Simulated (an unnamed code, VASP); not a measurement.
# Cross-check of ZrS2 between VASP and the unnamed code

One calculation is typed for both programs; each brings its own data sets and cutoff. How far apart do they land? The cell is taken from a series of VASP runs on this material, whose earlier steps may have relaxed, scaled or displaced it; both programs get it as it stands.

Program: the unnamed code. Level of theory: plane waves, with VASP 6.6.1 beside it; band structure at PBE0. Results are calculated unless marked as measured.

## Step 1: The structure

The structure is trigonal, space group P-3m1 (No. 164). The conventional cell has a = 3.661 Å, b = 3.661 Å, c = 5.827 Å, α = 90.00°, β = 90.00°, γ = 120.00°. Zr has 6 S at 2.53 Å nearest. Nearest to S lie 3 Zr at 2.53 Å. Farther neighbours and most contacts between anions are not listed.

Coordinates:

```xyz
3
Lattice="3.6615 0.0000 0.0000 -1.8307 3.1710 0.0000 0.0000 0.0000 5.8270" Properties=species:S:1:pos:R:3 pbc="T T T"
Zr    0.0000    0.0000    0.0000
S     0.0000    2.1140    1.3863
S     1.8307    1.0570    4.4407
```

## Step 2: VASP: band structure, PBE0

The same path points are solved in both programs, so levels can be compared one by one.

Lines of VASP's logs that name or quote its potential files are left out.

The run reads the wave functions of an earlier VASP run, which isn't shown here.

The input, INCAR:

```
SYSTEM = ZrS2
PREC = Accurate
ENCUT = 350
EDIFF = 1E-06
NELM = 100
ISMEAR = 0
SIGMA = 0.03
LREAL = .FALSE.
ALGO = Normal
LHFCALC = .TRUE.
AEXX = 0.25
GGA = PE
LASPH = .TRUE.
NBANDS = 18
PRECFOCK = Fast
HFRCUT = -1
LORBIT = 11
LWAVE = .FALSE.
LCHARG = .FALSE.
KPAR = 4
```

The input, POSCAR:

```
ZrS2
1.0
    3.6614999931      0.0000000000      0.0000000000
   -1.8307499965      3.1709520100      0.0000000000
    0.0000000000      0.0000000000      5.8270000000
Zr S
1 2
Direct
    0.0000000000      0.0000000000      0.0000000000
    0.3333333333      0.6666666667      0.2379099700
    0.6666666667      0.3333333333      0.7620900300
```

The input, KPOINTS:

```
Automatic mesh
0
Gamma
5 5 3
0 0 0
```

The input, KPOINTS_OPT:

```
Line mode
10
Line-mode
Reciprocal
  0.00000000   0.00000000   0.00000000 GAMMA
  0.50000000   0.00000000   0.00000000 M

  0.50000000   0.00000000   0.00000000 M
  0.33333333   0.33333333   0.00000000 K

  0.33333333   0.33333333   0.00000000 K
  0.00000000   0.00000000   0.00000000 GAMMA

  0.00000000   0.00000000   0.00000000 GAMMA
  0.00000000   0.00000000   0.50000000 A

  0.00000000   0.00000000   0.50000000 A
  0.50000000   0.00000000   0.50000000 L

  0.50000000   0.00000000   0.50000000 L
  0.33333333   0.33333333   0.50000000 H

  0.33333333   0.33333333   0.50000000 H
  0.00000000   0.00000000   0.50000000 A

  0.50000000   0.00000000   0.50000000 L
  0.50000000   0.00000000   0.00000000 M

  0.33333333   0.33333333   0.00000000 K
  0.33333333   0.33333333   0.50000000 H
```

The projector-augmented-wave data sets are Zr_sv and S (PBE family, release 64).

The run is started by

```console
mpirun -np 4 vasp_std
```

Numbers of over 12 decimals in the logs are rounded to 6 here.

What it wrote:

```text
[banner, memory and clock lines left out]
running    4 mpi-ranks, on    1 nodes
 distrk:  each k-point on    1 cores,    4 groups
 distr:  one band on    1 cores,    1 groups

 POSCAR found type information on POSCAR ZrS
 POSCAR found :  2 types and       3 ions
 LDA part: xc-table for (Slater+PW92), standard interpolation
 found WAVECAR, reading the header
 POSCAR, INCAR and KPOINTS ok, starting setup
 FFT: planning ... GRIDC
 FFT: planning ... GRID_SOFT
 FFT: planning ... GRID
 HFRCUT set to (new)   10.659957
 reading WAVECAR
 the WAVECAR file was read successfully
 initial charge from wavefunction
 entering main loop
       N       E                     dE             d eps       ncg     rms          rms(c)
DAV:   1    -0.274735857690E+02   -0.27474E+02   -0.17547E+00   442   0.765E+00    0.353E+00
DAV:   2    -0.274569812312E+02    0.16605E-01   -0.87994E-02   454   0.235E+00    0.256E+00
DAV:   3    -0.274489697649E+02    0.80115E-02   -0.55202E-02   472   0.135E+00    0.176E+00
DAV:   4    -0.274509808386E+02   -0.20111E-02   -0.80362E-03   650   0.459E-01    0.111E+00
DAV:   5    -0.274501129550E+02    0.86788E-03   -0.12699E-03   484   0.256E-01    0.617E-01
DAV:   6    -0.274500697900E+02    0.43165E-04   -0.88968E-04   536   0.169E-01    0.299E-01
DAV:   7    -0.274500723648E+02   -0.25748E-05   -0.59170E-05   534   0.532E-02    0.164E-01
DAV:   8    -0.274500580204E+02    0.14344E-04   -0.21758E-05   532   0.316E-02    0.949E-02
DAV:   9    -0.274500579495E+02    0.70989E-07   -0.10108E-05   558   0.190E-02    0.492E-02
DAV:  10    -0.274500577454E+02    0.20407E-06   -0.10942E-06   276   0.902E-03
   1 F= -.27450058E+02 E0= -.27450058E+02  d E =-.323168E-43
 Start KPOINTS_OPT (optional k-point list driver)
k-point batch [1-12\90]
       N       E                     dE             ncg
DAV:   1    -0.104748269129E+04   -0.56639E+04      440
DAV:   2    -0.306850895839E+04   -0.20210E+04      534
DAV:   3    -0.324174376719E+04   -0.17323E+03      692
DAV:   4    -0.324746230190E+04   -0.57185E+01      596
DAV:   5    -0.324763602009E+04   -0.17372E+00      664
DAV:   6    -0.324764161556E+04   -0.55955E-02      648
DAV:   7    -0.324764172699E+04   -0.11142E-03      674
DAV:   8    -0.324764172859E+04   -0.16003E-05      472
DAV:   9    -0.324764172866E+04   -0.67830E-07      472
[...]
k-point batch [85-90\90]
       N       E                     dE             ncg
DAV:   1     0.344522181018E+04   -0.48827E+04      216
DAV:   2     0.246615253462E+04   -0.97907E+03      254
DAV:   3     0.238690255925E+04   -0.79250E+02      350
DAV:   4     0.238390156602E+04   -0.30010E+01      314
DAV:   5     0.238382623269E+04   -0.75333E-01      330
DAV:   6     0.238382439550E+04   -0.18372E-02      302
DAV:   7     0.238382434829E+04   -0.47207E-04      312
DAV:   8     0.238382434701E+04   -0.12809E-05      228
DAV:   9     0.238382434696E+04   -0.50120E-07      232
```

Parts of OUTCAR (step 2):

```text
ion  position               nearest neighbor table
   1  0.000  0.000  0.000-   2 2.53   3 2.53   2 2.53   3 2.53   3 2.53   2 2.53
   2  0.333  0.667  0.238-   1 2.53   1 2.53   1 2.53
   3  0.667  0.333  0.762-   1 2.53   1 2.53   1 2.53

  LATTYP: Found a hexagonal cell.
 ALAT       =     3.6614999931
 C/A-ratio  =     1.5914242827

 Subroutine GETGRP returns: Found 12 space group operations
 (whereof 12 operations were pure point group operations)

The static configuration has the point symmetry D_3d.

 Found     12 irreducible k-points:

   k-points           NKPTS =     12   k-points in BZ     NKDIM =     75   number of bands    NBANDS=     18

   dimension x,y,z NGX =    24 NGY =   24 NGZ =   36
   dimension x,y,z NGXF=    48 NGYF=   48 NGZF=   72

   ENCUT  =  350.0 eV  25.72 Ry    5.07 a.u.   5.59  5.59  8.89*2*pi/ulx,y,z

   NELECT =      24.0000    total number of electrons

 k-points in reciprocal lattice and weights: Automatic mesh
   0.00000000  0.00000000  0.00000000       0.013
   0.20000000  0.00000000  0.00000000       0.080
   0.40000000  0.00000000  0.00000000       0.080
   0.20000000  0.20000000  0.00000000       0.080
   0.40000000  0.20000000  0.00000000       0.080
   0.00000000  0.00000000  0.33333333       0.027
   0.20000000  0.00000000  0.33333333       0.080
   0.00000000  0.20000000  0.33333333       0.080
   0.40000000  0.00000000  0.33333333       0.080
   0.00000000  0.40000000  0.33333333       0.080
   0.20000000  0.20000000  0.33333333       0.160
   0.40000000  0.20000000  0.33333333       0.160

  exchange ACFDT corr.  =         0.00000000  see jH, gK, PRB 81, 115126

 average (electrostatic) potential at core
       1 -74.1392       2 -81.6665       3 -81.6665

 E-fermi :   4.1186

 k-point     1 :       0.0000    0.0000    0.0000
  band No.  band energies     occupation
    ...
      8       0.3518      2.00000
      9       0.3518      2.00000
     10       3.6530      2.00000
     11       3.6530      2.00000
     12       3.8312      2.00000
     13       6.9441      0.00000
     14       6.9441      0.00000
     15       8.1329      0.00000
     16      10.7746      0.00000
     17      10.7746      0.00000
    ...

 k-point     2 :       0.2000    0.0000    0.0000
  band No.  band energies     occupation
    ...
      8       0.1312      2.00000
      9       0.6174      2.00000
     10       1.6140      2.00000
     11       2.8273      2.00000
     12       3.6867      2.00000
     13       6.9949      0.00000
     14       7.9795      0.00000
     15       8.5169      0.00000
     16      10.2843      0.00000
     17      10.7072      0.00000
    ...

 k-point     3 :       0.4000    0.0000    0.0000
  band No.  band energies     occupation
    ...
      8       0.4962      2.00000
      9       0.8312      2.00000
     10       0.8487      2.00000
     11       2.2315      2.00000
     12       2.3112      2.00000
     13       6.6292      0.00000
     14       8.7928      0.00000
     15       9.1623      0.00000
     16      11.3761      0.00000
     17      11.4708      0.00000
    ...

  energy-cutoff  :      350.00
  volume of cell :       67.65
      direct lattice vectors                 reciprocal lattice vectors
     3.661499993  0.000000000  0.000000000     0.273112113  0.157681352  0.000000000
    -1.830749997  3.170952010  0.000000000     0.000000000  0.315362704  0.000000000
     0.000000000  0.000000000  5.827000000     0.000000000  0.000000000  0.171614896

 POSITION                                       TOTAL-FORCE (eV/Angst)
 -----------------------------------------------------------------------------------
      0.00000      0.00000      0.00000         0.000000      0.000000      0.000000
     -0.00000      2.11397      1.38630        -0.000000      0.000000      0.589897
      1.83075      1.05698      4.44070         0.000000     -0.000000     -0.589897
 -----------------------------------------------------------------------------------
    total drift:                                0.000000     -0.000000     -0.000000

  FREE ENERGIE OF THE ION-ELECTRON SYSTEM (eV)
  ---------------------------------------------------
  free  energy   TOTEN  =       -27.4500577454 eV

  energy  without entropy=      -27.4500577454  energy(sigma->0) =      -27.45005775

 total charge
# of ion       s       p       d       tot
------------------------------------------
    1        2.175   6.041   1.371   9.587
    2        1.336   2.468   0.000   3.804
    3        1.336   2.468   0.000   3.804
--------------------------------------------------
tot          4.847  10.976   1.371  17.195

[... 3 further parts left out ...]
```

The k-mesh is coarse for unscreened exact exchange, which converges slowly with it.

(Continued in part 2 of 2.)

[Lines on the potential files, build, host, timing and source positions are cut from VASP's logs without a mark.]

[Logs are printed without paths, hosts, clocks, repeated set-up lines and the standing remarks that a program may print on its own settings, such as how far it seeks lower states.]

[Hosts, paths, dates, database ids (printed as entryN), source tags and the programs' standing remarks are cut or masked in the printed files.]
